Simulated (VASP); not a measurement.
# ScHg (Pm-3m) in VASP: further runs

The runs below take ScHg through single point, relaxation of cell and atoms, with PBEsol.

All numbers are computed with VASP 6.6.1; they aren't measurements. Logs are shortened: lines on timing, memory, paths and dates and some standing lists are left out, and cuts for length are marked.

## Step 1: The cell of the first run

The structure is cubic, space group Pm-3m (No. 221). The conventional cell has a = 3.443 Å, b = 3.443 Å, c = 3.443 Å, α = 90.00°, β = 90.00°, γ = 90.00°. Within 3.9 Å of Sc (site symmetry m-3m) lie 8 Hg at 2.98 Å and 6 Sc at 3.44 Å. Hg (site symmetry m-3m) has 8 Sc at 2.98 Å and 6 Hg at 3.44 Å within 3.9 Å.

## Step 2: Single point, PBEsol

INCAR reads:

```
SYSTEM = ScHg
ALGO = Normal ; EDIFF = 1E-6
ENCUT = 520 ; GGA = PS
ISIF = 2 ; ISMEAR = -1
LASPH = .True. ; LCHARG = .True.
LELF = .True. ; LREAL = .False.
LVHAR = .True. ; LWAVE = .False.
NBANDS = 18 ; NELM = 80
PREC = Accurate ; SIGMA = 0.05
```

KPOINTS reads:

```
k-points
0
Gamma
  14 14 14
  0 0 0
```

POSCAR reads:

```
ScHg
1.0
    3.4426137163      0.0000000000      0.0000000000
    0.0000000000      3.4426137163      0.0000000000
    0.0000000000      0.0000000000      3.4426137163
Sc Hg
1 1
Direct
    0.5000000000      0.5000000000      0.5000000000
    0.0000000000      0.0000000000      0.0000000000
```

Potentials or basis: VASP PAW PBE potentials, release 64 (Sc_sv, Hg).

Started as:

```bash
$ cat potpaw_PBE.64/Sc_sv/POTCAR potpaw_PBE.64/Hg/POTCAR > POTCAR
$ mpirun -np 1 vasp_std > vasp.out
```

OUTCAR:

```text
SYSTEM = ScHg
   EDIFF = 1E-6
   ENCUT = 520
   GGA = PS
   ISIF = 2
   ISMEAR = -1
   LASPH = .True.
   LREAL = .False.
   NELM = 80
   PREC = Accurate

 ion  position               nearest neighbor table
   1  0.500  0.500  0.500-   2 2.98   2 2.98   2 2.98   2 2.98   2 2.98   2 2.98   2 2.98   2 2.98

   2  0.000  0.000  0.000-   1 2.98   1 2.98   1 2.98   1 2.98   1 2.98   1 2.98   1 2.98   1 2.98

  LATTYP: Found a simple cubic cell.
 ALAT       =     3.4426137163

  Lattice vectors:

 A1 = (   3.4426137163,   0.0000000000,   0.0000000000)
 A2 = (   0.0000000000,   3.4426137163,   0.0000000000)
 A3 = (   0.0000000000,   0.0000000000,   3.4426137163)

Analysis of symmetry for initial positions (statically):
=====================================================================
 Subroutine PRICEL returns:
 Original cell was already a primitive cell.

 Routine SETGRP: Setting up the symmetry group for a
 simple cubic supercell.

 Subroutine GETGRP returns: Found 48 space group operations
 (whereof 48 operations were pure point group operations)
 out of a pool of 48 trial point group operations.

The static configuration has the point symmetry O_h .

Analysis of symmetry for dynamics (positions and initial velocities):
=====================================================================
 Subroutine PRICEL returns:
 Original cell was already a primitive cell.

 Routine SETGRP: Setting up the symmetry group for a
 simple cubic supercell.

 Subroutine GETGRP returns: Found 48 space group operations
 (whereof 48 operations were pure point group operations)
 out of a pool of 48 trial point group operations.

The dynamic configuration has the point symmetry O_h .

 Subroutine INISYM returns: Found 48 space group operations
 (whereof 48 operations are pure point group operations),
 and found     1 'primitive' translations

----------------------------------------------------------------------------------------

                                     Primitive cell

  volume of cell :      40.8004

  direct lattice vectors                    reciprocal lattice vectors
     3.442613716  0.000000000  0.000000000     0.290476970  0.000000000  0.000000000
     0.000000000  3.442613716  0.000000000     0.000000000  0.290476970  0.000000000
     0.000000000  0.000000000  3.442613716     0.000000000  0.000000000  0.290476970

  length of vectors
     3.442613716  3.442613716  3.442613716     0.290476970  0.290476970  0.290476970

  position of ions in fractional coordinates (direct lattice)
     0.500000000  0.500000000  0.500000000
     0.000000000  0.000000000  0.000000000

  ion indices of the primitive-cell ions
   primitive index   ion index
                 1           1
                 2           2

----------------------------------------------------------------------------------------

 KPOINTS: k-points

Automatic generation of k-mesh.
 Grid dimensions read from file:
 generate k-points for:   14   14   14

 Generating k-lattice:

  Cartesian coordinates                     Fractional coordinates (reciprocal lattice)
     0.020748355  0.000000000  0.000000000     0.071428571  0.000000000  0.000000000
     0.000000000  0.020748355  0.000000000     0.000000000  0.071428571  0.000000000
     0.000000000  0.000000000  0.020748355     0.000000000  0.000000000  0.071428571

  Length of vectors
     0.020748355  0.020748355  0.020748355

  Shift w.r.t. Gamma in fractional coordinates (k-lattice)
     0.000000000  0.000000000  0.000000000

 Subroutine IBZKPT returns following result:
 ===========================================

 Found    120 irreducible k-points:

 Following reciprocal coordinates:
            Coordinates               Weight
  0.000000  0.000000  0.000000      1.000000
  0.071429  0.000000  0.000000      6.000000
  0.142857  0.000000  0.000000      6.000000
  0.214286  0.000000  0.000000      6.000000
  0.285714  0.000000  0.000000      6.000000
  0.357143  0.000000  0.000000      6.000000
[... 16 lines left out ...]
  0.285714  0.214286  0.000000     24.000000
  0.357143  0.214286  0.000000     24.000000
 [... further k-points ...]
   k-points           NKPTS =    120   k-points in BZ     NKDIM =    120   number of bands    NBANDS=     18
   number of dos      NEDOS =    301   number of ions     NIONS =      2
   total plane-waves  NPLWV =  21952
   dimension x,y,z NGX =    28 NGY =   28 NGZ =   28
   dimension x,y,z NGXF=    56 NGYF=   56 NGZF=   56
   ions per type =               1   1
   NGX,Y,Z   is equivalent  to a cutoff of  13.52, 13.52, 13.52 a.u.
   NGXF,Y,Z  is equivalent  to a cutoff of  27.04, 27.04, 27.04 a.u.
 SYSTEM =  ScHg
   PREC   = accura    normal or accurate (medium, high low for compatibility)
   ISTART =      0    job   : 0-new  1-cont  2-samecut
   ICHARG =      2    charge: 1-file 2-atom 10-const
   ISPIN  =      1    spin polarized calculation?
   LNONCOLLINEAR =      F non collinear calculations
   LSORBIT =      F    spin-orbit coupling
   LASPH  =      T    aspherical Exc in radial PAW
   ENCUT  =  520.0 eV  38.22 Ry    6.18 a.u.   6.40  6.40  6.40*2*pi/ulx,y,z
   NELM   =     80;   NELMIN=  2; NELMDL= -5     # of ELM steps
   EDIFF  = 0.1E-05   stopping-criterion for ELM
   LREAL  =      F    real-space projection
   EDIFFG = 0.1E-04   stopping-criterion for IOM
   NSW    =      0    number of steps for IOM
   IBRION =     -1    ionic relax: 0-MD 1-quasi-New 2-CG
   NFREE  =      0    steps in history (QN), initial steepest desc. (CG)
   ISIF   =      2    stress and relaxation
   ISYM   =      2    0-nonsym 1-usesym 2-fastsym
   POTIM  = 0.5000    time-step for ionic-motion
   TEBEG  =    0.0;   TEEND  =   0.0 temperature during run
   PSTRESS=    0.0 pullay stress
   NELECT =      23.0000    total number of electrons
   NUPDOWN=      -1.0000    fix difference up-down
   EMIN   =  10.00;   EMAX   =-10.00  energy-range for DOS
   EFERMI =   0.00;   METHOD = LEGACY
   ISMEAR =    -1;   SIGMA  =   0.05  broadening in eV -4-tet -1-fermi 0-gaus
   EFERMI_NEDOS =   21; number of points for ismear=-14 and -15
   IALGO  =     38    algorithm
   IMIX   =      4    mixing-type and parameters
     AMIX     =   0.40;   BMIX     =  1.00
     AMIX_MAG =   1.60;   BMIX_MAG =  1.00
  volume/ion in A,a.u.               =      20.40       137.67
  Fermi-wavevector in a.u.,A,eV,Ry     =   1.352371  2.555610 24.883791  1.828907
  Thomas-Fermi vector in A             =   2.479715
   LORBIT       =      0    0 simple, 1 ext, 2 COOP (PROOUT), +10 PAW based schemes
   GGA     = PS    functional components
   LHFCALC =     F    Hartree Fock is set to
   AEXX    =    0.0000 exact exchange contribution
   IVDW    =     0    specifies the selected vdW correction
   LEPSILON=     F    determine dielectric tensor
   LRPA    =     F    only Hartree local field effects (RPA)
 non-spin polarized calculation
  energy-cutoff  :      520.00
  volume of cell :       40.80
 maximum number of plane-waves:      1120
 NGX is ok and might be reduce to    28
   NGX = 13   NGY = 13   NGZ = 13

 number of electron      22.9999994 magnetization

 Free energy of the ion-electron system (eV)
  ---------------------------------------------------
  ext. energy  EPLUGINS =         0.00000000
  ---------------------------------------------------
  free energy    TOTEN  =        -8.25646941 eV

  energy without entropy =       -8.23777192  energy(sigma->0) =       -8.24712067

 E-fermi :   4.6940     XC(G=0): -11.3400

 val. band max:        4.6914166967   @ k =   0.5000   0.0714   0.0000
 cond. band min:       4.6948032733   @ k =   0.2143   0.2143   0.1429
 fundamental gap:      0.0033865767
 Fermi energy:         4.6939738334

 k-point     1 :       0.0000    0.0000    0.0000
  band No.  band energies     occupation
      1     -45.1096      2.00000
      2     -23.7711      2.00000
      3     -23.7711      2.00000
      4     -23.7711      2.00000
      5      -4.1333      2.00000
      6      -3.4560      2.00000
[... 10 lines left out ...]
     17       9.7658      0.00000
     18       9.7658      0.00000

 k-point     2 :       0.0714    0.0000    0.0000
  band No.  band energies     occupation
      1     -45.1090      2.00000
      2     -23.7784      2.00000
      3     -23.7707      2.00000
      4     -23.7707      2.00000
      5      -4.0567      2.00000
      6      -3.4459      2.00000
[... 10 lines left out ...]
     17      10.0295      0.00000
     18      10.0295      0.00000

 k-point     3 :       0.1429    0.0000    0.0000
  band No.  band energies     occupation
      1     -45.1074      2.00000
      2     -23.7988      2.00000
      3     -23.7695      2.00000
      4     -23.7695      2.00000
      5      -3.8459      2.00000
      6      -3.4172      2.00000
[... 10 lines left out ...]
     17      10.6785      0.00000
     18      10.6785      0.00000

 k-point     4 :       0.2143    0.0000    0.0000
  band No.  band energies     occupation
      1     -45.1052      2.00000
      2     -23.8280      2.00000
      3     -23.7676      2.00000
      4     -23.7676      2.00000
      5      -3.5854      2.00000
      6      -3.3751      2.00000
[... 10 lines left out ...]
     17      11.5373      0.00000
     18      11.5373      0.00000

 k-point     5 :       0.2857    0.0000    0.0000
  band No.  band energies     occupation
      1     -45.1026      2.00000
      2     -23.8602      2.00000
      3     -23.7656      2.00000
      4     -23.7656      2.00000
      5      -3.3910      2.00000
      6      -3.3275      2.00000
[... 10 lines left out ...]
     17      12.5229      0.00000
     18      12.5229      0.00000

 k-point     6 :       0.3571    0.0000    0.0000
  band No.  band energies     occupation
      1     -45.1003      2.00000
      2     -23.8890      2.00000
      3     -23.7638      2.00000
      4     -23.7638      2.00000
      5      -3.2837      2.00000
      6      -3.2641      2.00000
[... 307 lines left out ...]
 k-point    21 :       0.5000    0.1429    0.0000
  band No.  band energies     occupation
      1     -45.0962      2.00000
      2     -23.9112      2.00000
      3     -23.7865      2.00000
      4     -23.7593      2.00000
      5      -3.2293      2.00000
      6      -2.9620      2.00000
[... 10 lines left out ...]
     17      12.3731      0.00000
     18      14.3512      0.00000

 k-point    22 :       0.2143    0.2143    0.0000
  band No.  band energies     occupation
      1     -45.1009      2.00000
      2     -23.8258      2.00000
      3     -23.8180      2.00000
      4     -23.7633      2.00000
      5      -3.3669      2.00000
      6      -3.0117      2.00000
[... 10 lines left out ...]
     17       9.3716      0.00000
     18      12.5208      0.00000

 k-point    23 :       0.2857    0.2143    0.0000
  band No.  band energies     occupation
      1     -45.0985      2.00000
      2     -23.8532      2.00000
      3     -23.8180      2.00000
      4     -23.7608      2.00000
      5      -3.3184      2.00000
      6      -3.0271      2.00000
[... 10 lines left out ...]
     17       9.7669      0.00000
     18      13.1997      0.00000

 k-point    24 :       0.3571    0.2143    0.0000
  band No.  band energies     occupation
      1     -45.0963      2.00000
      2     -23.8805      2.00000
      3     -23.8152      2.00000
      4     -23.7585      2.00000
      5      -3.2789      2.00000
      6      -3.0628      2.00000
[... 10 lines left out ...]
     17      10.3411      0.00000
     18      13.9769      0.00000

 [... further k-points ...]
[... 5 lines left out ...]
  --------------------------------------------------------------------------------------
  -------------------------------------------------------------------------------------
  Total        0.5567905      0.5567905      0.5567905     -0.0000000      0.0000000      0.0000000
  in kB       21.8643957     21.8643957     21.8643957     -0.0000000      0.0000000      0.0000000
  external PRESSURE =      21.8643957 kB  Pullay stress =       0.0000000 kB

 VOLUME and BASIS-vectors are now :
 -----------------------------------------------------------------------------
  energy-cutoff  :      520.00
  volume of cell :       40.80
      direct lattice vectors                 reciprocal lattice vectors
     3.442613716  0.000000000  0.000000000     0.290476970  0.000000000  0.000000000
     0.000000000  3.442613716  0.000000000     0.000000000  0.290476970  0.000000000
     0.000000000  0.000000000  3.442613716     0.000000000  0.000000000  0.290476970

 POSITION                                       TOTAL-FORCE (eV/Angst)
 -----------------------------------------------------------------------------------
      1.72131      1.72131      1.72131         0.000000      0.000000      0.000000
      0.00000      0.00000      0.00000         0.000000      0.000000      0.000000
 -----------------------------------------------------------------------------------
    total drift:                                0.000000      0.000000      0.000000

  FREE ENERGIE OF THE ION-ELECTRON SYSTEM (eV)
  ---------------------------------------------------
  free  energy   TOTEN  =        -8.2564694086 eV

  energy  without entropy=       -8.2377719228  energy(sigma->0) =       -8.24712067
```

Wall time 70 s (1 thread of Intel Xeon 8259CL, shared host); peak memory 0.23 GiB.

Results:

* Free energy: -8.2565 eV
* Pressure: 2.2 GPa
* Band gap on the k mesh: zero (an odd number of electrons rules out a gap without spin polarisation)

Levels at points of the mesh, in eV from the Fermi level:
```csv
k point,band 9,band 10,band 11,band 12,band 13,band 14,band 15,band 16
"(0.00, 0.00, 0.00)",-7.24,-7.24,0.33,0.33,2.57,2.57,2.57,5.07
"(0.50, 0.00, 0.00)",-7.15,-5.10,-3.99,-0.06,0.80,0.80,2.34,3.29
"(0.50, 0.50, 0.00)",-6.70,-4.12,-1.03,-1.03,0.62,2.15,2.15,3.07
"(0.50, 0.50, 0.50)",-6.68,-1.89,-1.89,-1.89,-0.79,3.13,3.13,5.64
```

Caveat: the PAW data sets were made with another functional, which shifts forces and pressure a little; spin-orbit coupling is left out, which moves the levels of the heavy elements.

## Step 3: Single point, PBEsol

This run uses another cell than the first one, of 20.62 Å³/atom.

INCAR reads:

```
SYSTEM = ScHg
PREC = Accurate ; ENCUT = 520
EDIFF = 1E-6 ; ISMEAR = -1
SIGMA = 0.05 ; LREAL = .False.
LASPH = .True. ; NELM = 60
ALGO = Normal ; ISIF = 2
LWAVE = .False. ; LCHARG = .False.
GGA = PS ; NBANDS = 18
```

KPOINTS reads:

```
Automatic mesh
0
Gamma
  14 14 14
  0 0 0
```

POSCAR reads:

```
ScHg
1.0
    3.4550110598      0.0000000000      0.0000000000
    0.0000000000      3.4550110598      0.0000000000
    0.0000000000      0.0000000000      3.4550110598
Sc Hg
1 1
Direct
    0.5000000000      0.5000000000      0.5000000000
    0.0000000000      0.0000000000      0.0000000000
```

Potentials or basis: VASP PAW PBE potentials, release 64 (Sc_sv, Hg).

Started as:

```bash
$ cat potpaw_PBE.64/Sc_sv/POTCAR potpaw_PBE.64/Hg/POTCAR > POTCAR
$ mpirun -np 1 vasp_std > vasp.out
```

It took 71 s on 1 thread of Intel Xeon 8259CL, shared host; peak memory 0.23 GiB.

It converged, with:

* Free energy: -8.2614 eV
* Pressure: 1.2 GPa
* Band gap on the k mesh: zero (an odd number of electrons rules out a gap without spin polarisation)

Levels at points of the mesh, in eV from the Fermi level:
```
           k point  band 10  band 11  band 12  band 13  band 14  band 15
(0.00, 0.00, 0.00)    -7.21     0.32     0.32     2.54     2.54     2.54
(0.50, 0.00, 0.00)    -5.09    -3.96    -0.05     0.80     0.80     2.31
(0.50, 0.50, 0.00)    -4.11    -1.02    -1.02     0.60     2.12     2.12
(0.50, 0.50, 0.50)    -1.86    -1.86    -1.86    -0.82     3.09     3.09
```

Caveat: the PAW data sets were made with another functional, which shifts forces and pressure a little; spin-orbit coupling is left out, which moves the levels of the heavy elements.

(Continued in part 2 of 2.)
